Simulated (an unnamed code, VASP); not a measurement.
**Si5C92 (annealed Voronoi polycrystal of C with 5 % Si on C sites (3 grains at the start)) in two plane-wave programs**

Aim: how closely do two programs agree when they are given the same cell, functional and k mesh? The cell is taken from a series of runs on this material, whose earlier steps may have relaxed, scaled, displaced or heated it; both programs get it as it stands.

Main program and level: unnamed code; plane waves, with VASP 6.6.1 beside it; PBE.

## 1. The starting structure

The cell holds 194 atoms: 184 C and 10 Si. Its edges and angles: a = 13.252 Å, b = 10.434 Å, c = 11.146 Å, α = 90.0°, β = 90.0°, γ = 90.0°. It derives from C (diamond C). As first built, before any earlier steps moved the atoms or strained the cell (in the runner's words): 3 grains of diamond C (a = 3.566 A), 5 % of C replaced at random by Si at random centres and orientations, cut by Voronoi cells in a periodic box, atoms closer than 1.11 A removed; annealed 10 ps at 2550 K with the Tersoff potential (Tersoff, Phys. Rev. B 39, 5566 (1989)), cooled to 300 K. .

## 2. VASP: single point, PBE

A single point takes one fixed geometry, so differences don't come from the geometry; what else differs is listed under the comparison.

Lines of VASP's logs that name or quote its potential files are left out.

Contents of INCAR:

```
SYSTEM = Si5C92
PREC = Accurate
ENCUT = 600
EDIFF = 1E-06
NELM = 120
ISMEAR = -1
SIGMA = 0.05
LREAL = Auto
ALGO = Normal
GGA = PE
NBANDS = 523
LORBIT = 11
LWAVE = .FALSE.
LCHARG = .FALSE.
ISIF = 2
LASPH = .TRUE.
GGA_COMPAT = .FALSE.
```

Contents of POSCAR:

```
Si5C92
1.0
   13.2523500000      0.0000000000      0.0000000000
    0.0000000000     10.4338100000      0.0000000000
    0.0000000000      0.0000000000     11.1460800000
C Si
184 10
Direct
    0.9900600000      0.1981200000      0.5237500000
    0.9127900000      0.5683100000      0.0635500000
    0.9942000000      0.1668200000      0.3966500000
    0.0554200000      0.2503100000      0.0844200000
    0.9861000000      0.5635600000      0.6403300000
    0.9963000000      0.7058100000      0.6593500000
    0.0783500000      0.3641000000      0.6429400000
    0.0171900000      0.3266000000      0.5518000000
    0.0902300000      0.5010800000      0.6495600000
    0.9483500000      0.5423300000      0.5170700000
    0.5154700000      0.6019400000      0.4528900000
    0.5682300000      0.3762700000      0.5404900000
    0.7240500000      0.5637600000      0.2077300000
    0.5487700000      0.2502900000      0.3451600000
    0.5655100000      0.1037600000      0.0726300000
    0.6537200000      0.1210500000      0.1361500000
    0.5804900000      0.3505600000      0.2346600000
    0.6928000000      0.3292100000      0.2524400000
    0.6730300000      0.0902200000      0.3554300000
    0.6244400000      0.4892600000      0.0373800000
    0.7255000000      0.5456300000      0.0753700000
    0.8067800000      0.5725800000      0.0038800000
    0.8797800000      0.3392800000      0.1200600000
    0.6495500000      0.0417400000      0.2447300000
    0.9781200000      0.1374600000      0.0868100000
    0.6685600000      0.4060400000      0.7280400000
    0.5780700000      0.4982500000      0.4698500000
    0.6949700000      0.4922300000      0.4174700000
    0.6805000000      0.5513600000      0.6994400000
    0.7126700000      0.6495500000      0.5888600000
[... 158 atom lines left out ...]
    0.0338400000      0.0221600000      0.2095500000
    0.6138000000      0.7948100000      0.1409500000
    0.1968700000      0.2120100000      0.1213800000
    0.2916400000      0.5081900000      0.8195100000
    0.7019000000      0.1562400000      0.6945400000
    0.3118700000      0.8797300000      0.8688400000
```

Contents of KPOINTS:

```
Automatic mesh
0
Gamma
1 1 1
0 0 0
```

Potentials, in the order of the species: C and Si (PBE family, release 64).

Started as:

```console
$ export OMP_NUM_THREADS=3
$ mpirun -np 1 vasp_gam
```

Numbers of over 12 decimals in the logs are rounded to 6 here.

Log:

```text
[banner, memory and clock lines left out]
running    1 mpi-ranks, on    1 nodes
[...]
Offloading initialized ...    1 GPUs detected
[...]
LDA part: xc-table for (Slater+PW92), standard interpolation
 POSCAR, INCAR and KPOINTS ok, starting setup
[...]
entering main loop
       N       E                     dE             d eps       ncg     rms          rms(c)
DAV:   1     0.567375827445E+04    0.56738E+04   -0.49407E+05  1054   0.167E+03
DAV:   2    -0.110896334183E+04   -0.67827E+04   -0.63878E+04  1289   0.353E+02
DAV:   3    -0.168124118934E+04   -0.57228E+03   -0.55471E+03  1292   0.967E+01
DAV:   4    -0.169822016721E+04   -0.16979E+02   -0.16815E+02  1260   0.178E+01
[...]
DAV:  19    -0.160471752961E+04   -0.64125E-05   -0.13877E-05  1180   0.553E-03    0.541E-03
DAV:  20    -0.160471753083E+04   -0.12278E-05   -0.34130E-06   932   0.267E-03    0.253E-03
DAV:  21    -0.160471753094E+04   -0.10301E-06   -0.84598E-07   708   0.132E-03
   1 F= -.16047175E+04 E0= -.16046237E+04  d E =-.187616E+00
```

Hardware: 1 × NVIDIA H100 80GB HBM3 (shared with other runs) with 1 MPI rank × 3 threads of AMD EPYC 7R13 (Zen 3), shared host.

OUTCAR, selected parts (step 2):

```text
  FREE ENERGIE OF THE ION-ELECTRON SYSTEM (eV)
  ---------------------------------------------------
  free  energy   TOTEN  =     -1604.7175309367 eV

  energy  without entropy=    -1604.5299151812  energy(sigma->0) =    -1604.62372306
```

The gap is under twice the smearing width, so the edge states are partly filled and the run can't tell a small gap from a semimetal.

## 3. The unnamed code: single point, PBE

The unnamed code runs on its default PAW (the set named soft_2) files.

The same cell, functional, mesh and smearing now go to the unnamed code, which takes its cutoff from its data sets.

Contents of input.yaml:

```yaml
crystal:
  lattice:
    - [13.25235, 0.0, 0.0]
    - [0.0, 10.43381, 0.0]
    - [0.0, 0.0, 11.14608]
  atoms:
    - { symbol: C, position: [0.99006, 0.19812, 0.52375] }
    - { symbol: C, position: [0.91279, 0.56831, 0.06355] }
    - { symbol: C, position: [0.9942, 0.16682, 0.39665] }
    - { symbol: C, position: [0.05542, 0.25031, 0.08442] }
    - { symbol: C, position: [0.9861, 0.56356, 0.64033] }
    - { symbol: C, position: [0.9963, 0.70581, 0.65935] }
    - { symbol: C, position: [0.07835, 0.3641, 0.64294] }
    - { symbol: C, position: [0.01719, 0.3266, 0.5518] }
    - { symbol: C, position: [0.09023, 0.50108, 0.64956] }
    - { symbol: C, position: [0.94835, 0.54233, 0.51707] }
    - { symbol: Si, position: [0.00993, 0.49351, 0.94324] }
    - { symbol: C, position: [0.51547, 0.60194, 0.45289] }
    - { symbol: C, position: [0.56823, 0.37627, 0.54049] }
    - { symbol: C, position: [0.72405, 0.56376, 0.20773] }
    - { symbol: C, position: [0.54877, 0.25029, 0.34516] }
    - { symbol: C, position: [0.56551, 0.10376, 0.07263] }
    - { symbol: C, position: [0.65372, 0.12105, 0.13615] }
    - { symbol: C, position: [0.58049, 0.35056, 0.23466] }
    - { symbol: C, position: [0.6928, 0.32921, 0.25244] }
    - { symbol: C, position: [0.67303, 0.09022, 0.35543] }
    - { symbol: C, position: [0.62444, 0.48926, 0.03738] }
    - { symbol: C, position: [0.7255, 0.54563, 0.07537] }
    - { symbol: C, position: [0.80678, 0.57258, 0.00388] }
    - { symbol: Si, position: [0.73952, 0.26217, 0.08966] }
    - { symbol: C, position: [0.87978, 0.33928, 0.12006] }
    - { symbol: C, position: [0.64955, 0.04174, 0.24473] }
    - { symbol: C, position: [0.97812, 0.13746, 0.08681] }
    - { symbol: C, position: [0.66856, 0.40604, 0.72804] }
    - { symbol: C, position: [0.57807, 0.49825, 0.46985] }
    - { symbol: C, position: [0.69497, 0.49223, 0.41747] }
[... 158 atom lines left out ...]
    - { symbol: C, position: [0.42052, 0.93632, 0.59982] }
    - { symbol: C, position: [0.43459, 0.95495, 0.72495] }
    - { symbol: C, position: [0.18734, 0.97516, 0.64561] }
    - { symbol: C, position: [0.43124, 0.04386, 0.51746] }
    - { symbol: C, position: [0.38894, 0.74009, 0.67682] }
    - { symbol: C, position: [0.11828, 0.90908, 0.57529] }
kpoints:
  mp_grid: { grid: [1, 1, 1] }
hamiltonian:
  xc: pbe
scf:
  occupations: { method: fermi_dirac, width: 0.05 }
output:
  forces: true
  stress: true
  populations: true
  dos:
    method: { smearing: { sigma: 0.15 } }
    de: 0.1
    projected: { site_lists: { C: [C], Si: [Si] } }
  eigenvalues: true
  write_density: true
  write_potential: true
  volumetric_format: npy
  elf: true
```

Started as:

```console
$ dft run input.yaml --threads 4 --pin off --max-ram 8192MiB --backend cpu --events-out ev --progress --plain --runs-dir out
```

Log:

```text
Engine: dft, x86_64-unknown-linux-gnu
Pseudopotentials: kind: paw
Pseudopotential: C, paw, valence charge 4, recommended cutoff 420 eV (normal), C.paw
Pseudopotential: Si, paw, valence charge 4, recommended cutoff 420 eV (normal), Si.paw
Functional definition: PBE
  parameter kappa = 0.804
  parameter beta = 0.066725
  exchange = pbe_x(kappa = kappa, mu = beta*pi^2/3)
  correlation = pbe_c(beta = beta)
Crystal: 194 atoms, lattice volume = 1541.196 Å³
Basis set: ecut = 420 eV, 30163 PW (Γ), exchange–correlation on 180×144×150 points (8 copies of the dense FFT grid, shifted against one another)
Bands: 582, of which v1, the nominal top of the filled ones, is band 388 counted from 1 (387 counted from 0)
Symmetry: 1 space group operations
Space group: P1 (ITA 1), of the structure as read, at distance tolerance 1.2e-4 Å
k-points: 1
Non-local potential: C, projectors of the file, l = 0: 2, l = 1: 2, l = 2: 1
Non-local potential: Si, projectors of the file, l = 0: 2, l = 1: 2, l = 2: 2
PAW form: soft (Blöchl's): semilocal exchange-correlation on the pseudo side does not see the compensation charge
PAW one-centre angular grid: C, 110 points (default); XC on 64 Gauss nodes
PAW one-centre angular grid: Si, 110 points (default); XC on 64 Gauss nodes
Initial density: superposition of atomic densities (neutral atoms: chi_scale 0, normalization atom), corrected by the library's trained network
Initial wavefunctions: pseudopotential atomic-orbital guess
Functional: x = pbe(κ = 0.804, μ = 0.219515), c = pbe(β = 0.066725)
SCF iter   1: F=—  HF=-52384.733130 eV  |F-HF|=—  |Δ(HF+E_count)|=         —  Δρ=1.40e-2  dr2=5.28e0  ethr=1.77e-3  ⟨swp⟩=6.0  Hψ=2628  notcnv=0  defer=97
preconditioner: auto → LDOS  [metal: Δε(μ)=0.096 eV  Ē_g=14.309 eV  σ=0.050 eV  W_gap=0.45  n_scr=362 (ndim 8)  ℏωp=26.3 eV  f_vac=0.012  D(μ)=19.55/eV (n_scr^D=86)  β→1.0]
SCF iter   2: F=—  HF=-52384.505336 eV  |F-HF|=—  |Δ(HF+E_count)|=   2.28e-1  Δρ=9.32e-3  dr2=3.04e0  ethr=6.80e-4  ⟨swp⟩=2.0  Hψ=928  notcnv=0  defer=168
SCF iter   3: F=—  HF=-52383.955621 eV  |F-HF|=—  |Δ(HF+E_count)|=   5.50e-1  Δρ=3.08e-3  dr2=2.90e-1  ethr=3.91e-4  ⟨swp⟩=4.0  Hψ=745  notcnv=0  defer=168
SCF iter   4: F=—  HF=-52383.899682 eV  |F-HF|=—  |Δ(HF+E_count)|=   5.59e-2  Δρ=1.04e-3  dr2=3.07e-2  ethr=3.74e-5  ⟨swp⟩=2.0  Hψ=773  notcnv=0  defer=168
SCF iter   5: F=—  HF=-52383.895573 eV  |F-HF|=—  |Δ(HF+E_count)|=   4.11e-3  Δρ=4.60e-4  dr2=5.10e-3  ethr=3.95e-6  ⟨swp⟩=2.0  Hψ=712  notcnv=0  defer=168
SCF iter   6: F=—  HF=-52383.895148 eV  |F-HF|=—  |Δ(HF+E_count)|=   4.24e-4  Δρ=2.37e-4  dr2=1.20e-3  ethr=6.57e-7  ⟨swp⟩=2.0  Hψ=717  notcnv=0  defer=168
SCF iter   7: F=—  HF=-52383.895056 eV  |F-HF|=—  |Δ(HF+E_count)|=   9.21e-5  Δρ=1.29e-4  dr2=3.63e-4  ethr=1.55e-7  ⟨swp⟩=2.0  Hψ=704  notcnv=0  defer=168
SCF iter   8: F=—  HF=-52383.895043 eV  |F-HF|=—  |Δ(HF+E_count)|=   1.32e-5  Δρ=7.30e-5  dr2=1.20e-4  ethr=4.68e-8  ⟨swp⟩=2.0  Hψ=712  notcnv=0  defer=168
SCF iter   9: F=—  HF=-52383.895040 eV  |F-HF|=—  |Δ(HF+E_count)|=   3.08e-6  Δρ=4.13e-5  dr2=4.03e-5  ethr=1.54e-8  ⟨swp⟩=2.0  Hψ=563  notcnv=0  defer=168
SCF iter  10: F=—  HF=-52383.895052 eV  |F-HF|=—  |Δ(HF+E_count)|=   1.18e-5  Δρ=2.16e-5  dr2=1.07e-5  ethr=5.19e-9  ⟨swp⟩=3.0  Hψ=971  notcnv=0  defer=168
SCF iter  11: F=—  HF=-52383.895051 eV  |F-HF|=—  |Δ(HF+E_count)|=   1.27e-6  Δρ=1.11e-5  dr2=2.63e-6  ethr=1.37e-9  ⟨swp⟩=2.0  Hψ=802  notcnv=0  defer=168
SCF iter  12: F=—  HF=-52383.895050 eV  |F-HF|=—  |Δ(HF+E_count)|=   1.99e-7  Δρ=5.36e-6  dr2=6.48e-7  ethr=3.39e-10  ⟨swp⟩=2.0  Hψ=802  notcnv=0  defer=168
SCF iter  13: F=—  HF=-52383.895050 eV  |F-HF|=—  |Δ(HF+E_count)|=   7.07e-8  Δρ=2.51e-6  dr2=1.31e-7  ethr=8.35e-11  ⟨swp⟩=2.0  Hψ=802  notcnv=0  defer=168
SCF iter  14: F=-52383.895050 eV  HF=-52383.895050 eV  |F-HF|=2.88e-8  |Δ(HF+E_count)|=   2.85e-9  Δρ=1.32e-6  dr2=3.90e-8  ethr=1.29e-11  ⟨swp⟩=20.0  Hψ=4782  notcnv=0
SCF 1 converged in 14 iterations: F = -52383.895050 eV  dr2 = 3.90e-8
  greatest PAW one-centre occupation: 0.695 electrons in one spin orbital (limit 2), on the C atom at site 7 (counted from 0), in its partial waves of l = 0
SCF converged after 14 iterations
Free energy (F): -52383.895050 eV
Harris-Foulkes:  -52383.895050 eV  (|F-HF|=2.88e-8)
Internal energy: -52383.707536 eV  (E = F + TS)
E sigma→0 (E₀):  -52383.801293 eV
Entropy (-TS):   -0.187514 eV (-0.967 meV/atom)
Fermi energy:    9.145185 eV
--- Per-component energies (eV) ---
  E_band       = 291.085143
  E_kinetic    = 17057.422605
  E_local      = -25150.853449  (includes V_loc(G=0)·N_el)
  E_nonlocal   = 5225.251619
  E_hartree    = 7901.239545
  E_xc         = -9383.970453
  E_vxc        = -11412.426291  (∫ρ·V_xc dr)
  E_paw        = -23370.159248  (= ΣΔE_a)
  E_vpaw       = -1230.789962  (= ΣTr[D̂ρ^β])
  E_aug_tail   = 0.001474  (compensation charges beyond the density's cutoff)
[...]
--- Löwdin populations: 194 sites ---
  site symbol       q [e]
     0      C      3.9375
     1      C      4.1531
     2      C      3.9572
     3      C      4.1719
     4      C      3.9669
     5      C      3.9306
     6      C      4.0034
     7      C      3.9150
     8      C      4.0754
     9      C      3.9239
    10     Si      2.9481
    11      C      4.2087
    12      C      4.1915
    13      C      3.9831
    14      C      3.9645
    15      C      3.9545
    16      C      4.2342
    17      C      3.9848
    18      C      4.1879
    19      C      3.9877
    20      C      3.9653
    21      C      4.0123
    22      C      3.9555
    23     Si      3.0229
[...]
186      C      4.0076
   187      C      4.1772
   188      C      3.9439
   189      C      4.0096
   190      C      3.9505
   191      C      3.9573
   192      C      3.9237
   193      C      3.9813
  spilling = 0.007365 (of n_electrons = 776.000000)
```

Elapsed: 46 s, on 4 threads of Intel Xeon Platinum 8259CL at 2.50GHz (Skylake/Cascade Lake), shared host; peak memory 2.6 GiB.

## 4. Comparison

Known differences besides the potentials themselves: the cutoff is 420 eV in the unnamed code and 600 eV in VASP (PREC = Accurate, projectors in real space). Total energies have different zeros and are not compared.

Both answers:

| quantity | unnamed code | VASP | difference |
| --- | --- | --- | --- |
| pressure (GPa) | 0.53 | 0.52 | +0.01 |

The largest component of a force difference here is 52 meV/Å.

## 5. What came out

```json
{"r.m.s. force difference (single point, PBE)": "18 meV/Å"}
```

In words: The r.m.s. force difference is 18 meV/Å (single point, PBE), beyond the 12 meV/Å picked in this series as the mark of a large difference. What causes the difference of the single point, PBE pair stays open here. How closely two codes agree says nothing of how well the functional describes the real material.

[Lines on the potential files, build, host, timing and source positions are cut from VASP's logs without a mark.]

[Logs are printed without paths, hosts, clocks, repeated set-up lines and the standing remarks that a program may print on its own settings, such as how far it seeks lower states.]

[Hosts, paths, dates, database ids (printed as entryN), source tags and the programs' standing remarks are cut or masked in the printed files.]

[VASP runs that did not converge can be left out without a line of their own.]
